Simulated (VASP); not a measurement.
# InAs: GW quasiparticle gap, part 4 of 4

Aim: the quasiparticle gap of InAs, and what it costs to get it. The cell is of the zinc-blende type, one of the forms listed for this formula. The start is a cell from a database of measured crystal structures.

VASP 6.6.1, plane waves and PAW; the level of theory is named at each step.

So far, quasiparticle gap on the mesh (eV): step 6 (evGW0, evGW0 on HSE06) 0.700; step 7 (evGW, evGW on HSE06) 0.698. Also gap on the k-mesh (eV): step 4 (a start with a gap) 0.557; step 5 (empty bands) 0.557.

The database entry behind the starting cell differs from later determinations by our own check (about 0.4 % short), so it need not match the best structure at ambient conditions.

### 8. QPGW0

This step: QPGW0 on HSE06; plane waves and PAW (In_d_GW, As_GW) (VASP 6.6.1).

Here the orbitals are updated too, by diagonalising a Hermitian self-energy in the bands up to NBANDSGW.

INCAR reads:

```
SYSTEM = InAs
PREC = Accurate
ENCUT = 300
ISMEAR = 0
SIGMA = 0.01
LREAL = .FALSE.
LHFCALC = .TRUE.
AEXX = 0.25
GGA = PE
HFSCREEN = 0.2
LASPH = .TRUE.
NBANDS = 304
PRECFOCK = Fast
ALGO = QPGW0
NELMGW = 4
ENCUTGW = 180
NOMEGA = 48
NBANDSGW = 28
LWAVE = .FALSE.
LCHARG = .FALSE.
```

POSCAR reads:

```
InAs
1.0
    0.0000000000      3.0180000000      3.0180000000
    3.0180000000      0.0000000000      3.0180000000
    3.0180000000      3.0180000000      0.0000000000
In As
1 1
Direct
    0.0000000000      0.0000000000      0.0000000000
    0.7500000000      0.7500000000      0.7500000000
```

KPOINTS reads:

```
Automatic mesh
0
Gamma
5 5 5
0 0 0
```

The projector-augmented-wave data sets are In_d_GW and As_GW (PBE family, release 64).

On the command line:

```sh
$ mpirun -np 4 vasp_std
```

What it wrote:

```text
[banner, memory and clock lines left out]
running    4 mpi-ranks, on    1 nodes
[...]
|                                                                             |
|           W    W    AA    RRRRR   N    N  II  N    N   GGGG   !!!           |
|           W    W   A  A   R    R  NN   N  II  NN   N  G    G  !!!           |
|           W    W  A    A  R    R  N N  N  II  N N  N  G       !!!           |
|           W WW W  AAAAAA  RRRRR   N  N N  II  N  N N  G  GGG   !            |
|           WW  WW  A    A  R   R   N   NN  II  N   NN  G    G                |
|           W    W  A    A  R    R  N    N  II  N    N   GGGG   !!!           |
|                                                                             |
|     The default for ENCUTGWSOFT is different in this version of VASP.       |
|     please manually set ENCUTGWSOFT =180 in the INCAR file.                 |
|                                                                             |

 LDA part: xc-table for (Slater+PW92), standard interpolation
 found WAVECAR, reading the header
 POSCAR, INCAR and KPOINTS ok, starting setup
[...]
reading WAVECAR
 the WAVECAR file was read successfully
 initial charge from wavefunction
 available memory per node:    195.05 GB, setting MAXMEM to    199731

 The Fermi energy was updated, please check that it is located mid-gap
 values below the HOMO (VB) or above the LUMO (CB) will cause erroneous energies
 E-fermi :   3.4187

 calculate exact exchange contribution
 the WAVEDER file was read successfully
energies w=
    0.000    0.000    0.248    0.000    0.495    0.000    0.740    0.000
    0.982    0.000    1.221    0.000    1.455    0.000    1.686    0.000
    1.911    0.000    2.133    0.000    2.350    0.000    2.565    0.000
    2.776    0.000    2.985    0.000    3.192    0.000    3.398    0.000
    3.604    0.000    3.811    0.000    4.019    0.000    4.231    0.000
    4.446    0.000    4.667    0.000    4.894    0.000    5.129    0.000
    5.375    0.000    5.633    0.000    5.904    0.000    6.194    0.000
    6.505    0.000    6.841    0.000    7.206    0.000    7.608    0.000
    8.055    0.000    8.555    0.000    9.125    0.000    9.779    0.000
   10.544    0.000   11.448    0.000   12.543    0.000   13.893    0.000
   15.606    0.000   17.849    0.000   20.912    0.000   25.340    0.000
   32.290    0.000   44.728    0.000   73.231    0.000  204.268    0.000
 responsefunction array rank=     312
 LDA part: xc-table for (Slater+PW92), standard interpolation

 min. memory requirement per mpi rank    678.7 MB, per node   2714.7 MB

 allocating  12 responsefunctions rank=   312
 shmem allocating  48 responsefunctions rank=   312
 response function shared by NCSHMEM nodes    1
 Doing           12  frequencies on each core in blocks of           48
[...]
NQ=   8    0.4000    0.4000    0.0000,
|.........|.........|.........|.........|.........|.........|.........|.........
 performed      13973000 updates of chi_q(r,r)
 total number of BLAS operations      10176.72 Gflops
NQ=   9   -0.4000    0.4000    0.0000,
|.........|.........|.........|.........|.........|.........|.........|.........
 performed      16083000 updates of chi_q(r,r)
 total number of BLAS operations      11656.23 Gflops
NQ=  10   -0.4000    0.4000    0.2000,
|.........|.........|.........|.........|.........|.........|.........|.........
 performed      18738000 updates of chi_q(r,r)
 total number of BLAS operations      13581.00 Gflops
 resolving degeneracies of screened two electron integrals

 QP shifts <psi_nk| G(iteration)W_0 |psi_nk>: iteration 3
 NQ=           1  operations          48
 NQ=           2  operations           6
 NQ=           3  operations           6
 NQ=           4  operations           8
 NQ=           5  operations           2
 NQ=           6  operations           2
 NQ=           7  operations           4
 NQ=           8  operations           8
 NQ=           9  operations           4
 NQ=          10  operations           2
 allocating  12 responsefunctions rank=   312
 shmem allocating  48 responsefunctions rank=   312
 response function shared by NCSHMEM nodes    1
 Doing           12  frequencies on each core in blocks of           48
NQ=   1    0.0000    0.0000    0.0000,
|.........|.........|.........|.........|.........|.........|.........|.........
 performed        833000 updates of chi_q(r,r)
 total number of BLAS operations        628.82 Gflops
NQ=   2    0.2000    0.0000    0.0000,
|.........|.........|.........|.........|.........|.........|.........|.........
 performed       2399000 updates of chi_q(r,r)
 total number of BLAS operations       1840.56 Gflops
NQ=   3    0.4000    0.0000    0.0000,
|.........|.........|.........|.........|.........|.........|.........|.........
 performed       3965000 updates of chi_q(r,r)
 total number of BLAS operations       2938.23 Gflops
NQ=   4    0.2000    0.2000    0.0000,
|.........|.........|.........|.........|.........|.........|.........|.........
 performed       5531000 updates of chi_q(r,r)
 total number of BLAS operations       4088.43 Gflops
NQ=   5    0.4000    0.2000    0.0000,
|.........|.........|.........|.........|.........|.........|.........|.........
 performed       7914000 updates of chi_q(r,r)
 total number of BLAS operations       5781.51 Gflops
NQ=   6   -0.4000    0.2000    0.0000,
|.........|.........|.........|.........|.........|.........|.........|.........
 performed      10297000 updates of chi_q(r,r)
 total number of BLAS operations       7463.25 Gflops
NQ=   7   -0.2000    0.2000    0.0000,
|.........|.........|.........|.........|.........|.........|.........|.........
 performed      12407000 updates of chi_q(r,r)
 total number of BLAS operations       9034.10 Gflops
NQ=   8    0.4000    0.4000    0.0000,
|.........|.........|.........|.........|.........|.........|.........|.........
 performed      13973000 updates of chi_q(r,r)
 total number of BLAS operations      10176.72 Gflops
NQ=   9   -0.4000    0.4000    0.0000,
|.........|.........|.........|.........|.........|.........|.........|.........
 performed      16083000 updates of chi_q(r,r)
 total number of BLAS operations      11656.23 Gflops
NQ=  10   -0.4000    0.4000    0.2000,
|.........|.........|.........|.........|.........|..
```

Elapsed: 1.5 h, on 4 MPI ranks of Intel Xeon Platinum 8375C at 2.90GHz (Ice Lake), shared host.

The run was cut off at its time limit.

More ranks or a longer limit would be the way on.

### 9. Summary

This step: GW series: evGW0 on HSE06, evGW on HSE06; plane waves and PAW (VASP 6.6.1).

This step runs nothing: it gathers the runs above.

Cost is wall time times ranks on a shared host, with the step that makes the empty bands. GW runs:

```tsv
level	bands	ENCUTGW (eV)	NOMEGA	k mesh	starting gap (eV)	quasiparticle gap (eV)	direct gap (eV)	cost (core minutes)
evGW0 on HSE06	304	180	48	5x5x5	0.557	0.7001	0.7001	158.3
evGW on HSE06	304	180	48	5x5x5	0.557	0.6976	0.6976	190.4
```

### 10. Summary of results

```
evGW0 on HSE06, 304 bands, ENCUTGW 180 eV, NOMEGA 48, mesh 5×5×5 : 0.557 → 0.700 eV
evGW on HSE06, 304 bands, ENCUTGW 180 eV, NOMEGA 48, mesh 5×5×5  : 0.557 → 0.698 eV
```

**Reading.** evGW0 gives a quasiparticle gap of 0.700 eV on the mesh, 0.14 eV over the HSE06 gap on the same mesh. On this mesh the starting valence top lies at Γ and the conduction bottom at Γ, so the starting gap is direct. Over the final values of the levels run here the gap spans 0.698 to 0.700 eV. In evGW0 the first pass, which is the one-shot result, gives 0.680 eV and pass 4 gives 0.700 eV; the last pass changed the gap by +1 meV, so the loop is converged. In evGW the first pass, which is the one-shot result, gives 0.680 eV and pass 4 gives 0.698 eV; the last pass changed the gap by +0 meV, so the loop is converged. Bands, response cutoff and mesh weren't tested for convergence, and band edges off the mesh aren't seen. The QPGW0 run ended without a result (timeout). The orbitals give an independent-particle dielectric component as large as 55 on this mesh, where the few k points at the small direct gap weigh too much; the screening isn't converged. In In_d_GW the d shell is in the valence without all the semicore s and p states of the same shell; those stay frozen in the core, and how far that moves the GW gap wasn't tested here. Spin-orbit coupling is left out; with In and As in the cell it can split or shift band edges, by an amount that depends on which atoms form them and isn't tested here. The given cell is kept, although it stands at +4.3 GPa at PBE and ENCUT = 300 eV, which holds the mismatch of the given cell with this functional and any basis-set error. Not tabulated here, as repeats of values shown or as unfit to read for their mesh, reference level or band range: eps2 curves (empty bands); eps1 curves and static values (empty bands).

[Lines on the potential files, build, host, timing and source positions are cut from VASP's logs without a mark.]

[Logs are printed without paths, hosts, clocks, repeated set-up lines and the standing remarks that a program may print on its own settings, such as how far it seeks lower states.]

[Hosts, paths, dates, database ids (printed as entryN), source tags and the programs' standing remarks are cut or masked in the printed files.]

[Pressures printed for these runs are not shown converged in the cutoff: they can be off by several GPa and have the wrong sign.]

[In band tables of VASP the shares of atoms and orbitals are scaled to a sum of 1 inside the atoms' spheres.]
